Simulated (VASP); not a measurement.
# InP: structure and properties in VASP, part 2 of 2

How well does PBE + D3(BJ) reproduce what experiment finds for InP? The cell is relaxed first, and properties follow on it. The start is a cell from a database of measured crystal structures.

VASP 6.6.1, plane waves and PAW; the level of theory is named at each step.

So far, gap on the k-mesh (eV): step 2 (full relaxation (PBE + D3(BJ))) 0.626; step 3 (second relaxation) 0.626; step 4 (density, ELF and potential (PBE + D3(BJ))) 0.626; step 6 (density of states (PBE + D3(BJ))) 0.627. The relaxed cell has a = 5.891 Å (conventional setting).

### Step 9. Optical spectrum (PBE + D3(BJ))

LOPTICS sums transitions from filled to empty bands. The mesh is finer than in the run before. NBANDS is raised for it.

Contents of INCAR:

```
SYSTEM = InP
PREC = Accurate
ENCUT = 400
EDIFF = 1E-06
NELM = 100
ISMEAR = 0
SIGMA = 0.05
LREAL = .FALSE.
ALGO = Normal
GGA = PE
IVDW = 12
NBANDS = 25
LORBIT = 11
LWAVE = .FALSE.
LCHARG = .FALSE.
KPAR = 2
LOPTICS = .TRUE.
NEDOS = 1500
CSHIFT = 0.1
```

Contents of POSCAR:

```
InP
1.0
    0.0000000000      2.9457387471      2.9457387471
    2.9457387471      0.0000000000      2.9457387471
    2.9457387471      2.9457387471      0.0000000000
In P
1 1
Direct
    0.0000000000      0.0000000000      0.0000000000
    0.2500000000      0.2500000000      0.2500000000
```

Contents of KPOINTS:

```
Automatic mesh
0
Gamma
10 10 10
0 0 0
```

PAW data sets: In_d and P (PBE family, release 64).

The run is started by

```sh
mpirun -np 2 vasp_std
```

Run time: 25 s. Hardware: 2 MPI ranks of AMD EPYC 7R43, shared host; peak memory 0.35 GiB.

With so small a gap the low-energy part of the spectrum hangs on the few k-points near the gap and is not converged. These are independent-particle spectra without excitons or local fields, and fine structure depends on the mesh and on CSHIFT.

Numbers from this step:

```yaml
bands: 25
irreducible_k_points: 47
fermi_energy: 5.220 eV
pressure: 0.01693 GPa
```

The imaginary dielectric function, xx has structure finer than the step of the table below, so its rows give means over 0.5 eV, whole bins alone (the curve runs from 0 to 25.0 eV). Peaks (eV: height): 0.61: 7.54, 1.56: 6.08, 2.36: 11.1, 3.24: 11.7, 4.19: 27.1, 4.93: 18.2, 5.63: 10.8.

Imaginary dielectric function, xx against photon energy; means over each step:

```csv
photon energy (eV),"imaginary dielectric function, xx"
0.5,3.65
1.0,1.37
1.5,3.47
2.0,5.37
2.5,8.75
3.0,10.1
3.5,8.77
4.0,20.2
4.5,13.1
5.0,15.0
5.5,8.96
6.0,6.80
6.5,5.80
7.0,3.80
7.5,3.21
8.0,2.30
8.5,1.96
9.0,1.70
9.5,1.26
10.0,1.20
10.5,0.839
11.0,0.691
11.5,0.595
12.0,0.510
12.5,0.512
13.0,0.389
13.5,0.306
14.0,0.267
14.5,0.234
15.0,0.227
15.5,0.190
16.0,0.248
16.5,0.289
17.0,0.343
17.5,0.230
18.0,0.264
18.5,0.352
19.0,0.359
19.5,0.360
20.0,0.287
20.5,0.206
21.0,0.224
21.5,0.173
22.0,0.159
22.5,0.193
23.0,0.200
23.5,0.166
24.0,0.154
24.5,0.185
```

Real dielectric function, xx against photon energy:

```csv
photon energy (eV),"real dielectric function, xx"
0.0,13.9
0.5,16.1
1.0,11.1
1.5,14.8
2.0,16.9
2.5,9.28
3.0,10.6
3.5,9.58
4.0,14.6
4.5,-1.92
5.0,-3.56
5.5,-1.68
6.0,-4.29
6.5,-4.29
7.0,-3.89
7.5,-2.95
8.0,-2.81
8.5,-2.27
9.0,-1.78
9.5,-2.03
10.0,-1.41
10.5,-1.29
11.0,-1.03
11.5,-0.844
12.0,-0.567
12.5,-0.478
13.0,-0.382
13.5,-0.282
14.0,-0.156
14.5,-0.00102
15.0,0.0902
15.5,0.201
16.0,0.345
16.5,0.334
17.0,0.314
17.5,0.338
18.0,0.517
18.5,0.510
19.0,0.436
19.5,0.449
20.0,0.384
20.5,0.436
21.0,0.474
21.5,0.480
22.0,0.585
22.5,0.591
23.0,0.575
23.5,0.597
24.0,0.651
24.5,0.694
```

The mean of ε2 over directions passes 5 % of its top at 0.43 eV, against a least direct gap of 0.63 eV on this mesh; what lies under the gap is the tail of the broadening by CSHIFT.

### Step 10. Core levels (PBE + D3(BJ))

ICORELEVEL = 1 prints the core eigenvalues in the potential of the ground state.

Edit INCAR of step 9 so:

```diff
@@ -11,3 +11,3 @@
 IVDW = 12
-NBANDS = 25
+NBANDS = 15
 LORBIT = 11
@@ -16,4 +16,2 @@
 KPAR = 2
-LOPTICS = .TRUE.
-NEDOS = 1500
-CSHIFT = 0.1
+ICORELEVEL = 1
```

POSCAR is that of step 9.

Contents of KPOINTS:

```
Automatic mesh
0
Gamma
7 7 7
0 0 0
```

The run is started by

```sh
mpirun -np 2 vasp_std
```

Wall time 8.2 s (2 MPI ranks); peak memory 0.26 GiB.

These are scalar-relativistic Kohn-Sham levels of the ground state, with no core hole, so they are not binding energies.

Numbers from this step:

```
SCF cycles                     : 13
bands                          : 15
irreducible k-points           : 20
free energy (TOTEN)            : -9.007 eV
Fermi energy                   : 5.260 eV
pressure                       : 0.001847 GPa
gap on the k-mesh              : 0.6257 eV
least direct gap on the k-mesh : 0.6257 eV
```

Kohn-Sham core levels. Core levels, by row:

```csv
atom,shell,level below the valence-band top (eV)
In1,1s,27743
In1,2s,4150
In1,2p,3724
In1,3s,783.6
In1,3p,644.2
In1,3d,427.8
In1,4s,115
In1,4p,73.45
P2,1s,2077
P2,2s,167.6
P2,2p,118.1
```

### Step 11. Band structure (PBE + D3(BJ) + SOC)

This step: PBE with D3(BJ), spin-orbit coupling; plane waves and PAW (In_d, P) (VASP 6.6.1).

Levels along the symmetry lines show where the bands peak and cross; KPOINTS_OPT computes them in the converged potential. Spin-orbit coupling needs spinors and the noncollinear program, where each band holds one electron.

Edit INCAR of step 10 so:

```diff
@@ -11,3 +11,8 @@
 IVDW = 12
-NBANDS = 15
+LNONCOLLINEAR = .TRUE.
+MAGMOM = 0 0 0 0 0 0
+NBANDS = 30
+GGA_COMPAT = .FALSE.
+LASPH = .TRUE.
+LSORBIT = .TRUE.
 LORBIT = 11
@@ -16,2 +21 @@
 KPAR = 2
-ICORELEVEL = 1
```

POSCAR is that of step 10.

Contents of KPOINTS:

```
Automatic mesh
0
Gamma
5 5 5
0 0 0
```

Contents of KPOINTS_OPT:

```
Line mode
16
Line-mode
Reciprocal
  0.00000000   0.00000000   0.00000000 GAMMA
  0.50000000   0.00000000   0.50000000 X

  0.50000000   0.00000000   0.50000000 X
  0.50000000   0.25000000   0.75000000 W

  0.50000000   0.25000000   0.75000000 W
  0.37500000   0.37500000   0.75000000 K

  0.37500000   0.37500000   0.75000000 K
  0.00000000   0.00000000   0.00000000 GAMMA

  0.00000000   0.00000000   0.00000000 GAMMA
  0.50000000   0.50000000   0.50000000 L

  0.50000000   0.50000000   0.50000000 L
  0.62500000   0.25000000   0.62500000 U

  0.62500000   0.25000000   0.62500000 U
  0.50000000   0.25000000   0.75000000 W

  0.50000000   0.25000000   0.75000000 W
  0.50000000   0.50000000   0.50000000 L

  0.50000000   0.50000000   0.50000000 L
  0.37500000   0.37500000   0.75000000 K

  0.62500000   0.25000000   0.62500000 U
  0.50000000   0.00000000   0.50000000 X
```

The run is started by

```sh
mpirun -np 2 vasp_ncl
```

It took 2.7 min on 2 MPI ranks; peak memory 0.44 GiB; 5.4 min of CPU time.

LASPH is switched on together with spin-orbit coupling, so the change from the scalar run holds both.

Numbers from this step:

- bands: 30
- irreducible k-points: 14
- free energy (TOTEN): -9.014 eV
- Fermi energy: 5.314 eV
- pressure: -0.01229 GPa
- least gap on mesh and path: 0.5925 eV
- least direct gap on mesh and path: 0.5926 eV

On-site spin-orbit energy by atom:

```csv
atom,on-site spin-orbit energy (eV)
In1,-0.0714
P2,-0.0011
```

Electronic bands along the path, in eV, zero at the valence-band top; v1 is the highest filled band, c1 the lowest empty one:

```csv
point,v4,v3,v2,v1,c1,c2,c3,c4
Γ,0.00,0.00,0.00,0.00,0.59,0.59,3.75,3.75
0.53 of the way,-1.56,-1.56,-1.48,-1.48,2.36,2.36,3.04,3.04
X,-2.35,-2.35,-2.26,-2.26,1.75,1.75,2.23,2.23
0.53 of the way,-2.75,-2.67,-2.62,-2.59,2.74,2.80,3.14,3.15
W,-3.00,-2.92,-2.87,-2.82,4.25,4.25,4.27,4.30
0.53 of the way,-3.23,-3.14,-2.34,-2.27,2.98,3.02,4.34,4.35
K,-3.31,-3.22,-1.93,-1.92,2.33,2.33,4.31,4.33
0.47 of the way,-2.22,-2.13,-0.68,-0.66,2.81,2.81,4.67,4.85
Γ,0.00,0.00,0.00,0.00,0.59,0.59,3.75,3.75
0.47 of the way,-0.57,-0.57,-0.49,-0.48,1.73,1.73,4.55,4.55
L,-1.04,-1.04,-0.93,-0.93,1.42,1.42,4.68,4.68
0.47 of the way,-2.40,-2.33,-1.34,-1.33,2.56,2.58,4.40,4.43
U,-3.31,-3.22,-1.93,-1.92,2.33,2.33,4.31,4.33
0.47 of the way,-3.23,-3.14,-2.34,-2.27,2.98,3.02,4.34,4.35
W,-3.00,-2.92,-2.87,-2.82,4.25,4.25,4.27,4.30
0.47 of the way,-2.82,-2.74,-1.75,-1.67,3.18,3.21,4.11,4.19
L,-1.04,-1.04,-0.93,-0.93,1.42,1.42,4.68,4.68
0.47 of the way,-2.40,-2.33,-1.34,-1.33,2.56,2.58,4.40,4.43
K,-3.31,-3.22,-1.93,-1.92,2.33,2.33,4.31,4.33
jump to U,-3.31,-3.22,-1.93,-1.92,2.33,2.33,4.31,4.33
0.53 of the way,-2.72,-2.65,-2.22,-2.21,1.99,2.01,2.74,2.76
X,-2.35,-2.35,-2.26,-2.26,1.75,1.75,2.23,2.23
```

Of the projections kept (In, P), the largest for each band there; the rest of the weight can lie on other orbitals:

```csv
point,v4,v3,v2,v1,c1,c2,c3,c4
Γ,P 0.76,P 0.76,P 0.76,P 0.76,In 0.51,In 0.51,In 0.94,In 0.94
X,P 0.59,P 0.59,P 0.61,P 0.61,In 0.75,In 0.75,In 0.72,In 0.72
W,P 0.55,P 0.60,P 0.58,P 0.55,P 0.64,P 0.62,P 0.53,P 0.53
K,P 0.55,P 0.57,P 0.62,P 0.62,In 0.72,In 0.72,P 0.53,P 0.54
Γ,P 0.76,P 0.76,P 0.76,P 0.76,In 0.51,In 0.51,In 0.94,In 0.94
L,P 0.66,P 0.66,P 0.68,P 0.68,In 0.66,In 0.66,In 0.85,In 0.85
```

The gap moves by -0.03 eV against PBE with D3(BJ), which ran on another mesh.

### Step 12. A semilocal run for the hybrid's start

This step: PBE; plane waves and PAW (In_d, P) (VASP 6.6.1).

A hybrid converges badly from random orbitals, so a cheap semilocal run writes a WAVECAR on the same mesh first.

Contents of INCAR:

```
SYSTEM = InP
PREC = Accurate
ENCUT = 400
EDIFF = 1E-05
NELM = 100
ISMEAR = 0
SIGMA = 0.05
LREAL = .FALSE.
ALGO = Normal
GGA = PE
NBANDS = 15
LORBIT = 11
LWAVE = .TRUE.
LCHARG = .FALSE.
KPAR = 2
```

POSCAR is that of step 11.

Contents of KPOINTS:

```
Automatic mesh
0
Gamma
4 4 4
0 0 0
```

The run is started by

```sh
mpirun -np 2 vasp_std
```

The job ended after 4.6 s (2 MPI ranks; peak memory 0.23 GiB; 7.8 s of CPU time).

At this level the cell is under a pressure of 2.3 GPa, so at these settings it is away from equilibrium.

A gap read on the k-mesh alone can miss the band edges.

This step gave:

```
bands                          : 15
irreducible k-points           : 8
free energy (TOTEN)            : -8.286 eV
Fermi energy                   : 5.288 eV
pressure                       : 2.329 GPa
gap on the k-mesh              : 0.6126 eV
least direct gap on the k-mesh : 0.6126 eV
```

### Step 13. Band structure (HSE06)

This step: HSE06; plane waves and PAW (In_d, P) (VASP 6.6.1).

HSE06 mixes in a quarter of exact exchange at short range, at far higher cost; in semiconductors this cures much of the gap error, while metals seldom gain.

Contents of INCAR:

```
SYSTEM = InP
PREC = Accurate
ENCUT = 400
EDIFF = 1E-06
NELM = 100
ISMEAR = 0
SIGMA = 0.05
LREAL = .FALSE.
ALGO = Normal
LHFCALC = .TRUE.
AEXX = 0.25
GGA = PE
HFSCREEN = 0.2
LASPH = .TRUE.
NBANDS = 15
PRECFOCK = Fast
LORBIT = 11
LWAVE = .FALSE.
LCHARG = .FALSE.
KPAR = 2
```

POSCAR is that of step 12.

KPOINTS is that of step 12.

Edit KPOINTS_OPT of step 11 so:

```diff
@@ -1,3 +1,3 @@
 Line mode
-16
+6
 Line-mode
```

The run starts from files that an earlier step left in the folder.

The run is started by

```sh
mpirun -np 2 vasp_std
```

It took 8.2 min on 2 MPI ranks; peak memory 0.44 GiB.

The k-mesh is coarse for exact exchange; levels may shift by about 0.1 eV on a finer one. The PAW data sets were made with PBE, which is usual practice but a small mismatch for other functionals.

This step gave:

```
SCF cycles                        : 9
free energy (TOTEN)               : -9.930 eV
Fermi energy                      : 4.855 eV
least gap on mesh and path        : 1.457 eV
least direct gap on mesh and path : 1.457 eV
```

Electronic bands along the path, in eV, zero at the valence-band top; v1 is the highest filled band, c1 the lowest empty one:

```csv
point,v3,v2,v1,c1,c2,c3,c4
Γ,0.00,0.00,0.00,1.46,4.93,4.93,4.93
0.60 of the way,-4.28,-1.83,-1.83,2.92,3.81,8.14,8.14
X,-6.17,-2.48,-2.48,2.41,3.02,10.36,10.82
0.60 of the way,-6.06,-2.93,-2.89,3.74,4.25,8.14,8.36
W,-5.99,-3.15,-3.07,5.06,5.36,6.48,7.06
0.60 of the way,-6.00,-3.45,-2.38,3.62,5.31,7.63,8.08
K,-6.01,-3.51,-2.07,3.08,5.28,8.53,8.58
0.40 of the way,-4.72,-2.66,-0.88,3.84,5.96,6.03,6.30
Γ,0.00,0.00,0.00,1.46,4.93,4.93,4.93
0.60 of the way,-4.42,-0.74,-0.74,2.48,5.74,5.74,6.84
L,-6.16,-1.04,-1.04,2.25,5.67,5.67,8.03
0.40 of the way,-6.04,-2.22,-1.33,3.29,5.25,6.36,8.14
U,-6.01,-3.51,-2.07,3.08,5.28,8.53,8.58
0.40 of the way,-6.00,-3.45,-2.38,3.62,5.31,7.63,8.08
W,-5.99,-3.15,-3.07,5.06,5.36,6.48,7.06
0.40 of the way,-5.91,-3.15,-2.00,4.33,5.00,6.81,8.48
L,-6.16,-1.04,-1.04,2.25,5.67,5.67,8.03
0.40 of the way,-6.04,-2.22,-1.33,3.29,5.25,6.36,8.14
K,-6.01,-3.51,-2.07,3.08,5.28,8.53,8.58
jump to U,-6.01,-3.51,-2.07,3.08,5.28,8.53,8.58
0.40 of the way,-6.11,-3.06,-2.33,2.79,3.94,9.29,9.59
X,-6.17,-2.48,-2.48,2.41,3.02,10.36,10.82
```

Of the projections kept (In, P), the largest for each band there; the rest of the weight can lie on other orbitals:

```csv
point,v3,v2,v1,c1,c2,c3,c4
Γ,P 0.74,P 0.74,P 0.74,In 0.51,In 0.95,In 0.95,In 0.95
X,In 0.75,P 0.60,P 0.60,In 0.75,In 0.76,P 0.79,In 0.59
W,In 0.76,P 0.59,P 0.54,P 0.63,In 0.52,In 0.75,In 0.91
K,In 0.75,P 0.56,P 0.61,In 0.74,In 0.50,P 0.51,In 0.63
Γ,P 0.74,P 0.74,P 0.74,In 0.51,In 0.95,In 0.95,In 0.95
L,In 0.66,P 0.66,P 0.66,In 0.67,In 0.87,In 0.87,P 0.72
```

The gap moves by +0.83 eV against PBE with D3(BJ), which ran on another mesh.

### Step 14. Band structure (TB-mBJ)

This step: TB-mBJ; plane waves and PAW (In_d, P) (VASP 6.6.1).

The mesh alone shows little of the dispersion and can miss band extrema, so KPOINTS_OPT adds a path through the symmetry points after the self-consistent cycle. TB-mBJ is a local potential fitted to gaps: it costs far less than a hybrid but gives no energy.

Contents of INCAR:

```
SYSTEM = InP
PREC = Accurate
ENCUT = 400
EDIFF = 1E-06
NELM = 150
ISMEAR = 0
SIGMA = 0.05
LREAL = .FALSE.
ALGO = Normal
METAGGA = MBJ
LASPH = .TRUE.
NBANDS = 21
LORBIT = 11
LWAVE = .FALSE.
LCHARG = .FALSE.
KPAR = 2
```

POSCAR is that of step 13.

Contents of KPOINTS:

```
Automatic mesh
0
Gamma
7 7 7
0 0 0
```

Edit KPOINTS_OPT of step 13 so:

```diff
@@ -1,3 +1,3 @@
 Line mode
-6
+16
 Line-mode
```

The run is started by

```sh
mpirun -np 2 vasp_std
```

The job ended after 96 s (2 MPI ranks; peak memory 0.27 GiB).

This functional is a potential without an energy, so its energies, forces and stress mean nothing and are not read.

This step gave:

- SCF cycles: 58
- bands: 21
- irreducible k-points: 20
- Fermi energy: 5.130 eV
- least gap on mesh and path: 1.582 eV
- least direct gap on mesh and path: 1.582 eV

Electronic bands along the path, in eV, zero at the valence-band top; v1 is the highest filled band, c1 the lowest empty one:

```csv
point,v4,v3,v2,v1,c1,c2,c3,c4
Γ,-11.20,0.00,0.00,0.00,1.58,4.74,4.74,4.74
0.53 of the way,-10.24,-3.23,-1.36,-1.36,3.11,3.78,7.18,7.19
X,-8.99,-5.30,-2.11,-2.11,2.52,2.97,9.84,10.36
0.53 of the way,-8.96,-5.22,-2.43,-2.39,3.47,3.84,8.08,8.23
W,-8.93,-5.15,-2.67,-2.59,4.85,4.95,6.24,6.85
0.53 of the way,-8.98,-5.15,-2.89,-2.09,3.70,5.00,7.08,7.62
K,-9.01,-5.16,-2.97,-1.76,3.08,4.97,8.07,8.13
0.47 of the way,-10.16,-3.66,-1.92,-0.59,3.57,5.43,5.73,5.81
Γ,-11.20,0.00,0.00,0.00,1.58,4.74,4.74,4.74
0.47 of the way,-10.63,-2.86,-0.45,-0.45,2.57,5.36,5.36,5.73
L,-9.60,-5.27,-0.88,-0.88,2.27,5.41,5.41,7.90
0.47 of the way,-9.40,-5.14,-2.10,-1.21,3.31,5.09,6.24,7.66
U,-9.01,-5.16,-2.97,-1.76,3.08,4.97,8.07,8.13
0.47 of the way,-8.98,-5.15,-2.89,-2.09,3.70,5.00,7.08,7.62
W,-8.93,-5.15,-2.67,-2.59,4.85,4.95,6.24,6.85
0.47 of the way,-9.27,-5.09,-2.49,-1.54,3.90,4.83,6.48,7.86
L,-9.60,-5.27,-0.88,-0.88,2.27,5.41,5.41,7.90
0.47 of the way,-9.40,-5.14,-2.10,-1.21,3.31,5.09,6.24,7.66
K,-9.01,-5.16,-2.97,-1.76,3.08,4.97,8.07,8.13
jump to U,-9.01,-5.16,-2.97,-1.76,3.08,4.97,8.07,8.13
0.53 of the way,-8.98,-5.27,-2.44,-2.03,2.76,3.46,9.11,9.38
X,-8.99,-5.30,-2.11,-2.11,2.52,2.97,9.84,10.36
```

Of the projections kept (In, P), the largest for each band there; the rest of the weight can lie on other orbitals:

```csv
point,v4,v3,v2,v1,c1,c2,c3,c4
Γ,P 0.68,P 0.75,P 0.75,P 0.75,In 0.51,In 0.96,In 0.96,In 0.96
X,P 0.79,In 0.73,P 0.60,P 0.60,In 0.77,In 0.74,P 0.79,In 0.63
W,P 0.79,In 0.74,P 0.60,P 0.55,P 0.58,In 0.50,In 0.77,In 0.92
K,P 0.78,In 0.72,P 0.56,P 0.62,In 0.74,P 0.51,In 0.66,In 0.50
Γ,P 0.68,P 0.75,P 0.75,P 0.75,In 0.51,In 0.96,In 0.96,In 0.96
L,P 0.72,In 0.64,P 0.67,P 0.67,In 0.67,In 0.89,In 0.89,P 0.71
```

The gap moves by +0.96 eV against PBE with D3(BJ).

### Step 15. Results

```yaml
relaxed_volume: 25.56 Å³/atom
relaxed_conventional_cell_a_b_c: 5.891, 5.891, 5.891 Å
space_group_after_relaxing_within_0p02_a: F-43m (No. 216)
band_gap: 0.625 eV, direct
gap_among_the_points_of_the_dos_mesh_alone_an_upper_bound: 0.627 eV
highest_zone_centre_mode: 296 cm⁻¹
bulk_modulus_hill: 65.3 GPa
shear_modulus_hill: 31.3 GPa
debye_temperature_from_the_elastic_constants: 290 K
strongest_peak_of_eps_2_mean_over_directions: 4.19 eV
shallowest_level_of_the_frozen_cores: In1 4p, 73.5 eV deep
band_gap_pbe_d3_bj_soc: 0.592 eV, direct
band_gap_hse06: 1.46 eV, direct
band_gap_tb_mbj: 1.58 eV, direct
```

What this shows: With PBE + D3(BJ), InP relaxes to 25.56 Å³/atom in space group F-43m (held by the symmetry of the run) and has a direct gap of 0.625 eV (1.46 eV with HSE06). Against the listed cell the volume lies +1.2 %. Zone-centre phonons (PBE + D3(BJ)): The highest mode in this list at Γ, 296.1 cm⁻¹, is mostly motion of P (79 % of the kinetic energy). Band structure (PBE + D3(BJ) + SOC): On this path the gap is direct, 0.59 eV, with the valence top at Γ and the conduction bottom at Γ. Band structure (HSE06): The path shows a direct gap of 1.46 eV (valence top at Γ, conduction bottom at Γ). Band structure (TB-mBJ): On this path the gap is direct, 1.58 eV, with the valence top at Γ and the conduction bottom at Γ. The other levels ran on the cell relaxed with PBE + D3(BJ), and without spin-orbit coupling unless named. LASPH was switched on together with spin-orbit coupling, so shifts put down to the coupling hold both changes. Semilocal functionals usually underestimate gaps. Modes at Γ alone can't show that the crystal is stable at other wave vectors, and the LO-TO splitting is not included. No search among competing phases was made, and a listed structure need not be the one stable at ambient conditions. All values are for a static lattice at zero temperature.

Calculation against experiment:

| quantity | measured | PBE with D3(BJ) |
| --- | --- | --- |
| Raman mode, TO, bulk (cm⁻¹) | 306 | 296 (-3.2 %) |

Measured values from pmc:7414113 (2020).

Verdict: The Raman mode is off by -3.2 %: fair agreement. The grades are ours: good and fair within 3 and 7 % for the Raman mode. For Raman mode the calculation has a static lattice, without zero-point motion or thermal expansion.

[Lines on the potential files, build, host, timing and source positions are cut from VASP's logs without a mark.]

[Logs are printed without paths, hosts, clocks, repeated set-up lines and the standing remarks that a program may print on its own settings, such as how far it seeks lower states.]

[Hosts, paths, dates, database ids (printed as entryN), source tags and the programs' standing remarks are cut or masked in the printed files.]

[A measured line is paired with the nearest computed mode of its activity, which favours agreement.]

[In band tables of VASP the shares of atoms and orbitals are scaled to a sum of 1 inside the atoms' spheres.]
